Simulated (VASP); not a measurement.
# MgO (P-6m2) in VASP: notebook

Runs on MgO. Level: PBEsol. Tasks: single point, relaxation of cell and atoms.

Program: VASP 6.6.1. These are calculated values, not measurements. Logs are shortened: lines on timing, memory, paths and dates and some standing lists are left out, and cuts for length are marked.

## (1) The cell of the first run

It takes space group P-6m2 (No. 187, hexagonal). The conventional cell has a = 2.909 Å, b = 2.909 Å, c = 2.658 Å, α = 90.00°, β = 90.00°, γ = 120.00°. Within 3.0 Å of Mg (site symmetry -6m2) lie 6 O at 2.14 Å and 8 Mg at 2.66 to 2.91 Å. Within 3.0 Å of O (site symmetry -6m2) lie 6 Mg at 2.14 Å and 8 O at 2.66 to 2.91 Å.

## (2) Single point, PBEsol

The input, INCAR:

```
PREC = Accurate ; ENCUT = 520
EDIFF = 1E-7 ; ISMEAR = 0
SIGMA = 0.01 ; LREAL = False
LASPH = True ; NELM = 60
ALGO = Normal ; ISIF = 2
LWAVE = False ; LCHARG = False
GGA = PS ; NBANDS = 11
```

The input, KPOINTS:

```
Automatic mesh
0
Gamma
  12 12 8
```

The input, POSCAR:

```
MgO
1.0
    2.9093904362      0.0000000000      0.0000000000
   -1.4546952181      2.5196060273      0.0000000000
    0.0000000000      0.0000000000      2.6575389814
Mg O
1 1
Direct
    0.0000000000      0.0000000000      0.0000000000
    0.3333333333      0.6666666667      0.5000000000
```

Potentials or basis: VASP PAW PBE potentials, release 64 (Mg, O).

Run with:

```
$ cat potpaw_PBE.64/Mg/POTCAR potpaw_PBE.64/O/POTCAR > POTCAR
$ mpirun -np 1 vasp_std > vasp.out
```

OUTCAR:

```text
PREC = Accurate
   ENCUT = 520
   EDIFF = 1E-7
   ISMEAR = 0
   LREAL = False
   LASPH = True
   NELM = 60
   ISIF = 2
   GGA = PS

 ion  position               nearest neighbor table
   1  0.000  0.000  0.000-   2 2.14   2 2.14   2 2.14   2 2.14   2 2.14   2 2.14
   2  0.333  0.667  0.500-   1 2.14   1 2.14   1 2.14   1 2.14   1 2.14   1 2.14

  LATTYP: Found a hexagonal cell.
 ALAT       =     2.9093904362
 C/A-ratio  =     0.9134349754

  Lattice vectors:

 A1 = (   2.9093904362,   0.0000000000,   0.0000000000)
 A2 = (  -1.4546952181,   2.5196060273,   0.0000000000)
 A3 = (   0.0000000000,   0.0000000000,   2.6575389814)

Analysis of symmetry for initial positions (statically):
=====================================================================
 Subroutine PRICEL returns:
 Original cell was already a primitive cell.

 Routine SETGRP: Setting up the symmetry group for a
 hexagonal supercell.

 Subroutine GETGRP returns: Found 12 space group operations
 (whereof 12 operations were pure point group operations)
 out of a pool of 24 trial point group operations.

The static configuration has the point symmetry D_3h.

Analysis of symmetry for dynamics (positions and initial velocities):
=====================================================================
 Subroutine PRICEL returns:
 Original cell was already a primitive cell.

 Routine SETGRP: Setting up the symmetry group for a
 hexagonal supercell.

 Subroutine GETGRP returns: Found 12 space group operations
 (whereof 12 operations were pure point group operations)
 out of a pool of 24 trial point group operations.

The dynamic configuration has the point symmetry D_3h.

 Subroutine INISYM returns: Found 12 space group operations
 (whereof 12 operations are pure point group operations),
 and found     1 'primitive' translations

----------------------------------------------------------------------------------------

                                     Primitive cell

  volume of cell :      19.4811

  direct lattice vectors                    reciprocal lattice vectors
     2.909390436  0.000000000  0.000000000     0.343714610  0.198443723  0.000000000
    -1.454695218  2.519606027  0.000000000     0.000000000  0.396887446  0.000000000
     0.000000000  0.000000000  2.657538981     0.000000000  0.000000000  0.376287989

  length of vectors
     2.909390436  2.909390436  2.657538981     0.396887446  0.396887446  0.376287989

  position of ions in fractional coordinates (direct lattice)
     0.000000000  0.000000000  0.000000000
     0.333333333  0.666666667  0.500000000

  ion indices of the primitive-cell ions
   primitive index   ion index
                 1           1
                 2           2

----------------------------------------------------------------------------------------

 KPOINTS: Automatic mesh

Automatic generation of k-mesh.
 Grid dimensions read from file:
 generate k-points for:   12   12    8

 Generating k-lattice:

  Cartesian coordinates                     Fractional coordinates (reciprocal lattice)
     0.028642884  0.016536977  0.000000000     0.083333333  0.000000000  0.000000000
     0.000000000  0.033073954  0.000000000     0.000000000  0.083333333  0.000000000
     0.000000000  0.000000000  0.047035999     0.000000000  0.000000000  0.125000000

  Length of vectors
     0.033073954  0.033073954  0.047035999

  Shift w.r.t. Gamma in fractional coordinates (k-lattice)
     0.000000000  0.000000000  0.000000000

 Subroutine IBZKPT returns following result:
 ===========================================

 Found     95 irreducible k-points:

 Following reciprocal coordinates:
            Coordinates               Weight
  0.000000  0.000000  0.000000      1.000000
  0.083333  0.000000  0.000000      6.000000
  0.166667  0.000000  0.000000      6.000000
  0.250000  0.000000  0.000000      6.000000
  0.333333  0.000000  0.000000      6.000000
  0.416667  0.000000  0.000000      6.000000
[... 16 lines left out ...]
  0.250000  0.000000  0.125000     12.000000
  0.333333  0.000000  0.125000     12.000000
 [... further k-points ...]
   k-points           NKPTS =     95   k-points in BZ     NKDIM =     95   number of bands    NBANDS=     11
   number of dos      NEDOS =    301   number of ions     NIONS =      2
   total plane-waves  NPLWV =  11520
   dimension x,y,z NGX =    24 NGY =   24 NGZ =   20
   dimension x,y,z NGXF=    48 NGYF=   48 NGZF=   40
   ions per type =               1   1
   NGX,Y,Z   is equivalent  to a cutoff of  13.71, 13.71, 12.51 a.u.
   NGXF,Y,Z  is equivalent  to a cutoff of  27.43, 27.43, 25.02 a.u.
 SYSTEM =  unknown system
   PREC   = accura    normal or accurate (medium, high low for compatibility)
   ISTART =      0    job   : 0-new  1-cont  2-samecut
   ICHARG =      2    charge: 1-file 2-atom 10-const
   ISPIN  =      1    spin polarized calculation?
   LNONCOLLINEAR =      F non collinear calculations
   LSORBIT =      F    spin-orbit coupling
   LASPH  =      T    aspherical Exc in radial PAW
   ENCUT  =  520.0 eV  38.22 Ry    6.18 a.u.   5.41  5.41  4.94*2*pi/ulx,y,z
   NELM   =     60;   NELMIN=  2; NELMDL= -5     # of ELM steps
   EDIFF  = 0.1E-06   stopping-criterion for ELM
   LREAL  =      F    real-space projection
   EDIFFG = 0.1E-05   stopping-criterion for IOM
   NSW    =      0    number of steps for IOM
   IBRION =     -1    ionic relax: 0-MD 1-quasi-New 2-CG
   NFREE  =      0    steps in history (QN), initial steepest desc. (CG)
   ISIF   =      2    stress and relaxation
   ISYM   =      2    0-nonsym 1-usesym 2-fastsym
   POTIM  = 0.5000    time-step for ionic-motion
   TEBEG  =    0.0;   TEEND  =   0.0 temperature during run
   PSTRESS=    0.0 pullay stress
   NELECT =       8.0000    total number of electrons
   NUPDOWN=      -1.0000    fix difference up-down
   EMIN   =  10.00;   EMAX   =-10.00  energy-range for DOS
   EFERMI =   0.00;   METHOD = LEGACY
   ISMEAR =     0;   SIGMA  =   0.01  broadening in eV -4-tet -1-fermi 0-gaus
   EFERMI_NEDOS =   21; number of points for ismear=-14 and -15
   IALGO  =     38    algorithm
   IMIX   =      4    mixing-type and parameters
     AMIX     =   0.40;   BMIX     =  1.00
     AMIX_MAG =   1.60;   BMIX_MAG =  1.00
  volume/ion in A,a.u.               =       9.74        65.73
  Fermi-wavevector in a.u.,A,eV,Ry     =   1.216840  2.299494 20.146133  1.480699
  Thomas-Fermi vector in A             =   2.352180
   LORBIT       =      0    0 simple, 1 ext, 2 COOP (PROOUT), +10 PAW based schemes
   GGA     = PS    functional components
   LHFCALC =     F    Hartree Fock is set to
   AEXX    =    0.0000 exact exchange contribution
   IVDW    =     0    specifies the selected vdW correction
   LEPSILON=     F    determine dielectric tensor
   LRPA    =     F    only Hartree local field effects (RPA)
 non-spin polarized calculation
 Gauss-broadening in eV      SIGMA  =   0.01
  energy-cutoff  :      520.00
  volume of cell :       19.48
 maximum number of plane-waves:       549
 NGX is ok and might be reduce to    24
   NGX = 11   NGY = 11   NGZ =  9

 number of electron       7.9999994 magnetization

 Free energy of the ion-electron system (eV)
  ---------------------------------------------------
  ext. energy  EPLUGINS =         0.00000000
  ---------------------------------------------------
  free energy    TOTEN  =       -11.82432462 eV

  energy without entropy =      -11.82432462  energy(sigma->0) =      -11.82432462

 E-fermi :   3.4854     XC(G=0): -11.0855

 val. band max:        3.3873751228   @ k =   0.3333   0.3333   0.0000
 cond. band min:       6.5245028033   @ k =   0.0000   0.0000   0.0000
 fundamental gap:      3.1371276806
 Fermi energy:         3.4853715321

 k-point     1 :       0.0000    0.0000    0.0000
  band No.  band energies     occupation
      1     -14.1231      2.00000
      2       2.7775      2.00000
      3       2.7775      2.00000
      4       2.9723      2.00000
      5       6.5245      0.00000
      6      15.1727      0.00000
      7      19.0990      0.00000
      8      19.0990      0.00000
      9      23.3727      0.00000
     10      24.5656      0.00000
     11      26.1935      0.00000

 k-point     2 :       0.0833    0.0000    0.0000
  band No.  band energies     occupation
      1     -14.0576      2.00000
      2       2.2812      2.00000
      3       2.7229      2.00000
      4       2.9953      2.00000
      5       6.9873      0.00000
      6      15.2137      0.00000
      7      18.3097      0.00000
      8      19.2908      0.00000
      9      24.3606      0.00000
     10      24.4364      0.00000
     11      26.2586      0.00000

 k-point     3 :       0.1667    0.0000    0.0000
  band No.  band energies     occupation
      1     -13.8730      2.00000
      2       1.2434      2.00000
      3       2.5780      2.00000
      4       3.0591      2.00000
      5       7.9292      0.00000
      6      15.0696      0.00000
      7      17.3831      0.00000
      8      19.8016      0.00000
      9      24.0681      0.00000
     10      24.7529      0.00000
     11      26.6891      0.00000

 k-point     4 :       0.2500    0.0000    0.0000
  band No.  band energies     occupation
      1     -13.6056      2.00000
      2       0.1399      2.00000
      3       2.3893      2.00000
      4       3.1486      2.00000
      5       8.8762      0.00000
      6      14.4734      0.00000
      7      17.2080      0.00000
      8      20.4534      0.00000
      9      23.5327      0.00000
     10      24.4594      0.00000
     11      27.4728      0.00000
[... 239 lines left out ...]
 k-point    22 :       0.1667    0.0000    0.1250
  band No.  band energies     occupation
      1     -13.7363      2.00000
      2       1.2503      2.00000
      3       2.2221      2.00000
      4       2.6496      2.00000
      5       8.5661      0.00000
      6      15.1818      0.00000
      7      17.7109      0.00000
      8      19.9305      0.00000
      9      22.3784      0.00000
     10      25.5340      0.00000
     11      26.2032      0.00000

 k-point    23 :       0.2500    0.0000    0.1250
  band No.  band energies     occupation
      1     -13.4779      2.00000
      2       0.2576      2.00000
      3       2.3228      2.00000
      4       2.4597      2.00000
      5       9.3674      0.00000
      6      14.5906      0.00000
      7      17.6113      0.00000
      8      20.4677      0.00000
      9      21.2712      0.00000
     10      26.0153      0.00000
     11      26.8488      0.00000

 k-point    24 :       0.3333    0.0000    0.1250
  band No.  band energies     occupation
      1     -13.1998      2.00000
      2      -0.6441      2.00000
      3       2.2791      2.00000
      4       2.4759      2.00000
      5       9.9290      0.00000
      6      14.0862      0.00000
      7      17.6249      0.00000
      8      20.6697      0.00000
      9      20.8711      0.00000
     10      26.7985      0.00000
     11      27.3695      0.00000

 [... further k-points ...]
[... 5 lines left out ...]
  --------------------------------------------------------------------------------------
  -------------------------------------------------------------------------------------
  Total       -0.0604654     -0.0604654     -0.0722512      0.0000000     -0.0000000      0.0000000
  in kB       -4.9728249     -4.9728249     -5.9421203      0.0000000     -0.0000000      0.0000000
  external PRESSURE =      -5.2959234 kB  Pullay stress =       0.0000000 kB

 VOLUME and BASIS-vectors are now :
 -----------------------------------------------------------------------------
  energy-cutoff  :      520.00
  volume of cell :       19.48
      direct lattice vectors                 reciprocal lattice vectors
     2.909390436  0.000000000  0.000000000     0.343714610  0.198443723  0.000000000
    -1.454695218  2.519606027  0.000000000     0.000000000  0.396887446  0.000000000
     0.000000000  0.000000000  2.657538981     0.000000000  0.000000000  0.376287989

 POSITION                                       TOTAL-FORCE (eV/Angst)
 -----------------------------------------------------------------------------------
      0.00000      0.00000      0.00000         0.000000     -0.000000      0.000000
     -0.00000      1.67974      1.32877        -0.000000      0.000000      0.000000
 -----------------------------------------------------------------------------------
    total drift:                                0.000000     -0.000000     -0.000000

  FREE ENERGIE OF THE ION-ELECTRON SYSTEM (eV)
  ---------------------------------------------------
  free  energy   TOTEN  =       -11.8243246154 eV

  energy  without entropy=      -11.8243246154  energy(sigma->0) =      -11.82432462
```

It took 6.4 s on 1 thread of Intel Xeon 6975P-C (Granite Rapids), shared host; peak memory 0.14 GiB.

What came out:

```yaml
Free_energy: -11.8243 eV
Pressure: -0.5 GPa
Band_gap_on_the_k_mesh: 3.14 eV (least direct gap 3.55 eV)
```

Stress tensor (GPa, compression positive):
```
-0.50  0.00  0.00
 0.00 -0.50  0.00
 0.00  0.00 -0.59
```

Caveat: the PAW data sets were made with another functional, which shifts forces and pressure a little.

## (3) Relaxation of cell and atoms, PBEsol

The input, INCAR:

```
ALGO = Normal
EDIFF = 1E-7
EDIFFG = -0.001
ENCUT = 600
GGA = PS
IBRION = 2
ISIF = 3
ISMEAR = 0
LASPH = T
LCHARG = F
LREAL = F
LWAVE = F
NELM = 80
NSW = 80
PREC = Accurate
SIGMA = 0.01
```

The input, KPOINTS:

```
k-points
0
Gamma
  12 12 8
```

POSCAR is that of step 2.

Potentials or basis: VASP PAW PBE potentials, release 64 (Mg, O).

Run with:

```
$ cat potpaw_PBE.64/Mg/POTCAR potpaw_PBE.64/O/POTCAR > POTCAR
$ mpirun -np 1 vasp_std > vasp.out
```

Wall time 15 s (1 thread of Intel Xeon 6975P-C (Granite Rapids), shared host); peak memory 0.15 GiB.

The run converged. Its results:

- Free energy: -11.8271 eV
- Relaxed volume: 9.69 Å³/atom
- Relaxed cell: a = 2.905 Å, b = 2.905 Å, c = 2.653 Å, α = 90.00°, β = 90.00°, γ = 120.00°
- Space group after relaxing (to 0.1 Å): P-6m2 (No. 187)
- Energy gained by relaxing: 0.1 meV/atom
- Ionic steps: 5
- Pressure after relaxing: 0.0 GPa
- Band gap on the k mesh: 3.18 eV (least direct gap 3.59 eV)

Step by step:
```
step  energy change (eV)  largest force (eV/Å)  pressure (GPa)  volume (Å³)
   1              0.0000                0.0000           -0.71        19.48
   2             -0.0002                0.0000            0.22        19.36
   3             -0.0002                0.0000            0.00        19.39
   4             -0.0002                0.0000            0.01        19.38
   5             -0.0002                0.0000            0.00        19.39
```

Final structure:
```yaml
crystal:
  lattice:
    - [2.90451, 0.00000, 0.00000]
    - [-1.45225, 2.51538, 0.00000]
    - [0.00000, 0.00000, 2.65346]
  atoms:
    - { symbol: Mg, position: [0.00000, 0.00000, 0.00000] }
    - { symbol: O, position: [0.33333, 0.66667, 0.50000] }
```

Levels at points of the mesh, in eV from the valence-band top:
```csv
k point,band 2,band 3,band 4,band 5,band 6,band 7
"(0.00, 0.00, 0.00)",-0.61,-0.61,-0.42,3.18,11.80,15.76
"(0.50, 0.00, 0.00)",-5.08,-1.35,-0.05,6.64,10.86,13.16
"(0.00, 0.00, 0.50)",-5.56,-0.08,-0.08,8.47,9.20,17.68
"(0.50, 0.00, 0.50)",-3.86,-3.51,-0.86,5.79,11.51,14.35
```

Caveat: the PAW data sets were made with another functional, which shifts forces and pressure a little.
